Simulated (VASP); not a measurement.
## A few sheets of MnBr2 in VASP

Wanted: how a few sheets of MnBr2 relaxes, and what it costs to take an electron out.

Program: VASP 6.6.1. Level of theory: r2SCAN, spin-polarised from a ferromagnetic start; plane waves and PAW (Br, Mn). Results are calculated unless marked as measured.

This is a report of a sequence of runs, with most program output left out.

## 1. Set-up

The cell holds 6 atoms: 4 Br and 2 Mn. Cell: a = 3.875 Å, b = 3.875 Å, c = 24.612 Å, α = 90.0°, β = 90.0°, γ = 120.0°. It derives from MnBr2. A few sheets cut from a layered arrangement of the crystal. Vacuum lies along c.

Coordinates:

```xyz
6
Lattice="3.8745 0.0000 0.0000 -1.9373 3.3554 0.0000 0.0000 0.0000 24.6120" Properties=species:S:1:pos:R:3
Br    0.0000    0.0000   17.1120
Br    1.9373    1.1185   14.1032
Br    0.0000    2.2369   10.5088
Br    0.0000    0.0000    7.5000
Mn    0.0000    2.2369   15.6076
Mn    1.9373    1.1185    9.0044
```

## 2. Relaxing the slab

All atoms relax at the fixed cell.

Contents of INCAR:

```
SYSTEM = MnBr2
PREC = Normal
ENCUT = 300
EDIFF = 1E-05
NELM = 120
ISMEAR = 0
SIGMA = 0.05
LREAL = .FALSE.
ALGO = Normal
METAGGA = R2SCAN
LASPH = .TRUE.
NBANDS = 30
ISPIN = 2
MAGMOM = 0 0 0 0 4 4
LMAXMIX = 4
LORBIT = 11
LWAVE = .FALSE.
LCHARG = .FALSE.
KPAR = 2
IBRION = 2
NSW = 40
ISIF = 2
EDIFFG = -0.03
POTIM = 0.4
MAXMIX = 40
IDIPOL = 3
LDIPOL = .TRUE.
DIPOL = 0.5 0.5 0.5
```

Contents of POSCAR:

```
MnBr2
1.0
    3.8745004650      0.0000000000      0.0000000000
   -1.9372502330      3.3554158300      0.0000000000
    0.0000000000      0.0000000000     24.6119806511
Br Mn
4 2
Direct
    0.0000000000      0.0000000000      0.6952703600
    0.6666666670      0.3333333330      0.5730218690
    0.3333333330      0.6666666670      0.4269781310
    0.0000000000      0.0000000000      0.3047296400
    0.3333333330      0.6666666670      0.6341461140
    0.6666666670      0.3333333330      0.3658538860
```

Contents of KPOINTS:

```
Automatic mesh
0
Gamma
9 9 1
0 0 0
```

Potentials, in the order of the species: Br and Mn (PBE family, release 64).

Started as:

```sh
> mpirun -np 2 vasp_std
```

The job ended after 4.2 min (2 MPI ranks of Intel Xeon Platinum 8375C at 2.90GHz (Ice Lake), shared host; peak memory 0.47 GiB; 8.3 min of CPU time).

The magnetic state follows from one typed start and may not be the lowest. The gap is read on the k-mesh alone, so it is an upper bound where the band edges lie off the mesh. The PAW data sets were made with PBE, which is usual practice but a small mismatch for other functionals. The data set Mn keeps the semicore shell frozen, which is cheaper and a little less accurate. The run keeps the 12 symmetry operations of its start, so it cannot find a distortion of lower symmetry.

Hardly anything moved in the relaxation; the energy changed by under 0.2 meV an atom.

This step gave:

```yaml
electronic_cycles: 20
electrons: 42
free_energy_toten: -90.0214 eV
fermi_energy: -2.521 eV
moment_of_the_cell_from_the_last_line_of_the_log: 9.997 μB
labelled_metallic_from_the_levels_on_this_mesh: no
dipole_moment: 0, 0, 0 e·Å
gap_on_the_k_mesh: 2.639 eV
least_direct_gap_on_the_k_mesh: 2.761 eV
```

Spin moment in the PAW sphere by atom:

```
atom  spin moment in the PAW sphere (μB)
 Br1                                0.08
 Br2                                0.08
 Br3                                0.08
 Br4                                0.08
 Mn5                                4.51
 Mn6                                4.51
```

The start already met the threshold, so nothing moved, which says little where the restoring forces are soft.

Only the dipole across the slab is computed (IDIPOL = 3); zeros along the plane are no results.

## 3. Potential and states of the slab

A static run writes the electrostatic potential without exchange and correlation (LVHAR), which is flat in the vacuum and gives the level to count from. The dipole correction cancels the field that unlike faces would set up across the vacuum.

Contents of INCAR:

```
SYSTEM = MnBr2
PREC = Normal
ENCUT = 300
EDIFF = 1E-06
NELM = 120
ISMEAR = 0
SIGMA = 0.05
LREAL = .FALSE.
ALGO = Normal
METAGGA = R2SCAN
LASPH = .TRUE.
NBANDS = 40
ISPIN = 2
MAGMOM = 0 0 0 0 4 4
LMAXMIX = 4
LORBIT = 11
LWAVE = .FALSE.
LCHARG = .TRUE.
IDIPOL = 3
LDIPOL = .TRUE.
DIPOL = 0.5 0.5 0.5
LVHAR = .TRUE.
LVACPOTAV = .TRUE.
LELF = .TRUE.
NEDOS = 1500
```

POSCAR is that of step 2.

KPOINTS is that of step 2.

Contents of KPOINTS_OPT:

```
Line mode
14
Line-mode
Reciprocal
  0.00000000   0.00000000   0.00000000 GAMMA
  0.50000000   0.00000000   0.00000000 M

  0.50000000   0.00000000   0.00000000 M
  0.33333333   0.33333333   0.00000000 K

  0.33333333   0.33333333   0.00000000 K
  0.00000000   0.00000000   0.00000000 GAMMA
```

Started as:

```sh
> mpirun -np 2 vasp_std
```

Wall time 11 min (2 MPI ranks); peak memory 0.47 GiB; 21 min of CPU time.

With spin, VASP writes an ELF for each channel.

This step gave:

```yaml
electronic_cycles: 27
fermi_energy: -2.58 eV
moment_of_the_cell_from_the_last_line_of_the_log: 10.000 μB
least_gap_on_mesh_and_path: 2.627 eV
least_direct_gap_on_mesh_and_path: 2.747 eV
vacuum_levels: 3.781, 3.781 eV
ionisation_potentials_of_the_upper_and_lower_face: 6.569, 6.569 eV
electron_affinities_of_the_upper_and_lower_face: 3.942, 3.942 eV
```

Spin up. The electronic bands at the labelled points (eV, zero at the valence-band top; v1 is the highest filled band, c1 the lowest empty one):

```
          point     v4     v3     v2     v1    c1    c2    c3    c4
              Γ  -0.02  -0.02   0.00   0.00  3.87  4.39  5.45  5.45
0.46 of the way  -0.76  -0.54  -0.16  -0.12  5.16  5.27  6.19  6.52
              M  -0.39  -0.22  -0.17  -0.12  4.49  4.79  6.01  6.37
0.46 of the way  -0.44  -0.43  -0.35  -0.27  4.96  5.21  6.71  7.11
              K  -0.54  -0.49  -0.49  -0.45  5.50  5.50  7.35  7.70
0.46 of the way  -0.56  -0.49  -0.46  -0.31  5.47  5.53  6.93  7.13
              Γ  -0.02  -0.02   0.00   0.00  3.87  4.39  5.45  5.45
```

Of the projections kept (Br, Mn), the largest for each band there; the rest of the weight can lie on other orbitals:

```
point       v4       v3       v2       v1       c1       c2       c3       c4
    Γ  Br 0.55  Br 0.55  Br 0.56  Br 0.56  Br 0.53  Br 0.55  Br 0.52  Br 0.53
    M  Mn 0.55  Br 0.50  Br 0.53  Br 0.53  Mn 0.62  Mn 0.61  Br 0.64  Br 0.62
    K  Mn 0.54  Mn 0.53  Mn 0.53  Mn 0.52  Mn 0.56  Mn 0.56  Br 0.60  Br 0.63
    Γ  Br 0.55  Br 0.55  Br 0.56  Br 0.56  Br 0.53  Br 0.55  Br 0.52  Br 0.53
```

The density of states has structure finer than the step of the table below, so its rows give means over 1 eV, whole bins alone (the curve runs from -12.0 to 10.6 eV). Peaks (eV: height): total up -4.0: 11.6, -3.6: 15.1, -2.3: 13.1, -0.3: 10.3; total down -2.2: 11.4, 3.1: 7.57, 3.5: 17.8, 4.0: 12.6; Br s up 6.0: 0.134, 6.5: 0.227, 6.9: 0.187, 7.4: 0.156; Br s down 6.6: 0.192, 6.9: 0.202, 7.1: 0.209, 7.5: 0.143; Br p up -4.0: 4.12, -3.6: 4.05, -1.8: 3.13, -0.3: 4.20.

The density of states by energy, zero at the valence-band top; means over each step; 7 of 14 lines; values in states/eV/cell:

```
energy (eV)  total up  total down  Br s up  Br s down  Br p up  Br p down  Br d up
         -6         0           0        0          0        0          0        0
         -5     0.827           0  0.00590          0    0.300          0  0.00248
         -4      5.32        2.96   0.0330     0.0385     1.69       1.34   0.0156
         -3      4.60        2.32   0.0196    0.00377     1.22       1.20   0.0104
         -2      6.68        6.11   0.0157     0.0112     1.62       3.51  0.00782
         -1      1.57       0.633  0.00536     6.4e-4    0.675      0.407  0.00273
          0      3.07           0  0.00783          0     1.25          0  0.00494
          1         0           0        0          0        0          0        0
          2         0      8.0e-5        0          0        0          0        0
          3         0        4.53        0    0.00369        0     0.0935        0
          4     0.108        5.55   0.0134     0.0348   0.0126      0.303   7.4e-4
          5      1.78      0.0951   0.0612     0.0134    0.303    0.00667   0.0916
          6     0.850       0.789   0.0487     0.0450   0.0612     0.0672   0.0523
          7      1.91        2.89   0.0696      0.112    0.108      0.254    0.105
          8      3.00        1.89   0.0350     0.0400    0.170     0.0949    0.252
          9      4.44        3.74   0.0153     0.0287    0.286      0.198    0.466
         10      1.92        4.15  0.00638     0.0168    0.179      0.269    0.138
```

The planar average of the electrostatic potential oscillates, so the rows of the table below give means over windows of 1 Å about each position, cut where the curve ends. Its maxima inside the range that stand out by 2 % of the span (Å: eV): 8.4: -1.80, 9.6: -1.81, 12.3: 6.16, 15.0: -1.81, 16.2: -1.80. Its minima: 7.6: -6.02, 9.0: -3.18, 10.4: -6.02, 14.2: -6.02, 15.6: -3.18, 17.0: -6.02.

Zero at the Fermi level. Planar average of the electrostatic potential against height; means over each step:

```
height (Å)  planar average of the electrostatic potential (eV)
         0                                                6.36
         1                                                6.36
         2                                                6.36
         3                                                6.36
         4                                                6.36
         5                                                6.34
         6                                                5.84
         7                                               -1.32
         8                                               -4.13
         9                                               -2.71
        10                                               -4.10
        11                                               -1.40
        12                                                5.80
        13                                                4.40
        14                                               -4.63
        15                                               -2.86
        16                                               -2.60
        17                                               -5.16
        18                                                2.68
        19                                                6.22
        20                                                6.36
        21                                                6.36
        22                                                6.36
        23                                                6.36
        24                                                6.36
```

Density of states in the PAW spheres, an atom over height of the layer and energy from the Fermi level.

Values in states/eV, 22 rows by 6 columns, each cell a mean:
```
0.00 0.00 0.00 0.00 0.00 0.00
0.01 0.01 0.01 0.01 0.01 0.01
0.56 1.05 0.57 0.57 1.05 0.56
0.42 0.95 0.42 0.42 0.95 0.42
0.03 0.04 0.03 0.03 0.04 0.03
0.66 0.28 0.69 0.69 0.28 0.66
1.07 1.17 1.08 1.08 1.17 1.07
1.47 2.80 1.45 1.45 2.80 1.47
1.03 2.09 1.00 1.00 2.09 1.03
0.48 0.93 0.47 0.47 0.93 0.48
0.64 1.17 0.63 0.63 1.17 0.64
1.04 1.71 1.03 1.03 1.71 1.04
0.72 0.75 0.75 0.75 0.75 0.72
0.34 0.32 0.35 0.35 0.32 0.34
0.08 0.08 0.09 0.09 0.08 0.08
0.00 0.00 0.00 0.00 0.00 0.00
0.00 0.00 0.00 0.00 0.00 0.00
0.00 0.00 0.00 0.00 0.00 0.00
0.00 0.00 0.00 0.00 0.00 0.00
0.00 0.00 0.00 0.00 0.00 0.00
0.00 0.00 0.00 0.00 0.00 0.00
0.00 0.00 0.00 0.00 0.00 0.00
```
Columns: height of the layer (Å) from 7.5 to 17.1 (not evenly spaced); rows upwards: energy from the Fermi level (eV) from -7.9 to 0.5.

Spin down. The electronic bands at the labelled points (eV, zero at the valence-band top; v1 is the highest filled band, c1 the lowest empty one):

```
          point     v4     v3     v2     v1    c1    c2    c3    c4
              Γ  -1.20  -1.20  -1.17  -1.17  3.01  3.01  3.01  3.01
0.46 of the way  -1.60  -1.57  -1.56  -1.39  2.86  2.88  3.33  3.34
              M  -2.17  -2.08  -2.04  -1.98  2.63  2.67  3.51  3.52
0.46 of the way  -2.19  -2.17  -2.05  -1.94  2.91  2.95  3.48  3.49
              K  -2.10  -2.06  -2.06  -2.06  3.26  3.26  3.44  3.44
0.46 of the way  -1.95  -1.93  -1.64  -1.54  3.12  3.13  3.15  3.18
              Γ  -1.20  -1.20  -1.17  -1.17  3.01  3.01  3.01  3.01
```

Of the projections kept (Br, Mn), the largest for each band there; the rest of the weight can lie on other orbitals:

```
point       v4       v3       v2       v1       c1       c2       c3       c4
    Γ  Br 0.98  Br 0.98  Br 0.98  Br 0.98  Mn 0.98  Mn 0.98  Mn 0.98  Mn 0.98
    M  Br 0.91  Br 0.85  Br 0.85  Br 0.87  Mn 0.94  Mn 0.94  Mn 0.99  Mn 0.99
    K  Br 0.89  Br 0.89  Br 0.89  Br 0.89  Mn 0.99  Mn 0.99  Mn 0.96  Mn 0.96
    Γ  Br 0.98  Br 0.98  Br 0.98  Br 0.98  Mn 0.98  Mn 0.98  Mn 0.98  Mn 0.98
```

Spin density in the ca plane at fractional y = 0.333, with atoms of Br and Mn within 0.2 Å of it.

Ten even steps from '0' (0.0 e/Å³) to '9' (4.9 e/Å³), each cell a mean:
```
00000000000000000000000000000000000000000000
00000000000000000000000122000000000000000000
00000000000000000000001596200000000000000000
00000000000000000000001597200000000000000000
00000000000000000000000232000000000000000000
00000000000000000000000000000000000000000000
00000000000000000000000000000000000000000000
00000000000000000000000000000000000000000000
00000000000000000000000000000000000000000000
00000000000000000000000000000000000000000000
```
Columns run along c (16.0 Å, from fractional 0.01 to 0.66 of the cell), rows up along a (3.9 Å). Atoms in or near the plane, at fractional coordinates: Br at (0.57, 0.67), Mn at (0.37, 0.67).

Electrostatic potential energy in the ca plane at fractional y = 0.333, with atoms of Br and Mn within 0.2 Å of it. With pseudopotentials it is smooth inside the atoms' cores, unlike the true potential.

Ten even steps from '0' (-34 eV) to '9' (4 eV), each cell a mean:
```
99999999999999999999988766789999999998678888
99999999999999999999986423578999999971003799
99999999999999999999974101368999999840000689
99999999999999999999974101368999999830000589
99999999999999999999986323578999999960002799
99999999999999999999987656789999999987567888
99999999999999999999888888888899999999888888
99999999999999999998888999988899999999998877
99999999999999999998888999988889999999998877
99999999999999999998888888888899999999998888
```
Columns run along c (16.0 Å, from fractional 0.01 to 0.66 of the cell; values clipped at the 3rd and 97th percentile), rows up along a (3.9 Å). Atoms in or near the plane, at fractional coordinates: Br at (0.57, 0.67), Mn at (0.37, 0.67).

ELF of up spins in the ca plane at fractional y = 0.333, with atoms of Br and Mn within 0.2 Å of it. It is the smooth field of the valence electrons, not physical close to the nuclei.

Ten even steps from '0' (0.00) to '9' (0.90), each cell a mean:
```
00000000000000012234421111123432002789997411
00000000000000001111111101111110015899999730
00000000000000000000111000111000016998679841
00000000000000000000111000111000027998679841
00000000000000002111111101111100015899999730
00000000000000002234421111124432003689987411
00000000000000013567763111367764100256653111
00000000000000025688885212578886300001111111
00000000000000025688885212578886200001111111
00000000000000014577763111367765100245542111
```
Columns run along c (16.0 Å, from fractional 0.01 to 0.66 of the cell), rows up along a (3.9 Å). Atoms in or near the plane, at fractional coordinates: Br at (0.57, 0.67), Mn at (0.37, 0.67).

The density of states holds every band computed, so its fall toward the upper end of the range is no gap.

The map of layer states is cut here 0.5 eV above the Fermi level, so it leaves out the states above that.

The vacuum level lies 6.57 eV above the highest filled level at the upper face; both faces agree, as the slab has next to no dipole.

The program found no field-free point at its default tolerance, but its printed level agrees with the flat part of the planar average.

## 4. Putting the energies together

This step: slab, r2SCAN; plane waves and PAW (VASP 6.6.1).

No new run; the numbers come from the runs before.

This step gave:

| Quantity | Value |
| --- | --- |
| ionisation potential at the upper face | 6.569 eV |

## 5. Slab, other settings

This step: r2SCAN, spin-polarised from a ferromagnetic start; plane waves and PAW (Br, Mn) (VASP 6.6.1).

The run is repeated with some settings moved, to see what they change.

Contents of INCAR:

```
SYSTEM = MnBr2
PREC = Normal
ENCUT = 700
EDIFF = 1E-04
NELM = 120
ISMEAR = 0
SIGMA = 0.05
LREAL = .FALSE.
ALGO = Normal
METAGGA = R2SCAN
LASPH = .TRUE.
NBANDS = 30
ISPIN = 2
MAGMOM = 0 0 0 0 4 4
LMAXMIX = 4
LORBIT = 11
LWAVE = .FALSE.
LCHARG = .FALSE.
KPAR = 2
IDIPOL = 3
LDIPOL = .TRUE.
DIPOL = 0.5 0.5 0.5
LVHAR = .TRUE.
LVACPOTAV = .TRUE.
KSPACING = 0.5
```

POSCAR is that of step 3.

KPOINTS is that of step 3.

Started as:

```sh
> mpirun -np 2 vasp_std
```

It took 15 min on 2 MPI ranks; peak memory 1.3 GiB.

Settings moved on purpose: ENCUT = 700 and EDIFF = 1E-04. The run ended without an error; the comparison shows what it cost.

Against the run that it repeats, NBANDS also differs.

Side by side:

```
                                              quantity  this run  the run it repeats  difference
                          energy at zero smearing (eV)   -90.036             -90.021     -0.0147
                              free energy (TOTEN) (eV)   -90.036             -90.021     -0.0147
                                     Fermi energy (eV)   -2.5049               -2.58      0.0751
moment of the cell, from the last line of the log (μB)    9.9953              9.9999    -0.00460
                                     electronic cycles        20                  27          -7
```

The total energy moves by -2.5 meV an atom.

## 6. Results

```yaml
ionisation_potential_of_the_slab: 6.57 eV
```

What this shows: The ionisation potential is 6.57 eV at both faces. The crystal is layered and no dispersion term is used, so the spacing and binding between its layers, and what hangs on them, are unreliable. The atoms hardly moved within the symmetry of the start. The largest moment is 4.51 μB. Semilocal band edges put the ionisation potential too low and the gap too small. The cell in the plane was kept as given and was not relaxed here. The slab has a gap, so the level below the vacuum is counted from the highest filled level.

[Lines on the potential files, build, host, timing and source positions are cut from VASP's logs without a mark.]

[Logs are printed without paths, hosts, clocks, repeated set-up lines and the standing remarks that a program may print on its own settings, such as how far it seeks lower states.]

[Hosts, paths, dates, database ids (printed as entryN), source tags and the programs' standing remarks are cut or masked in the printed files.]

[In band tables of VASP the shares of atoms and orbitals are scaled to a sum of 1 inside the atoms' spheres.]

[Runs that stopped without an error message from VASP are left out.]
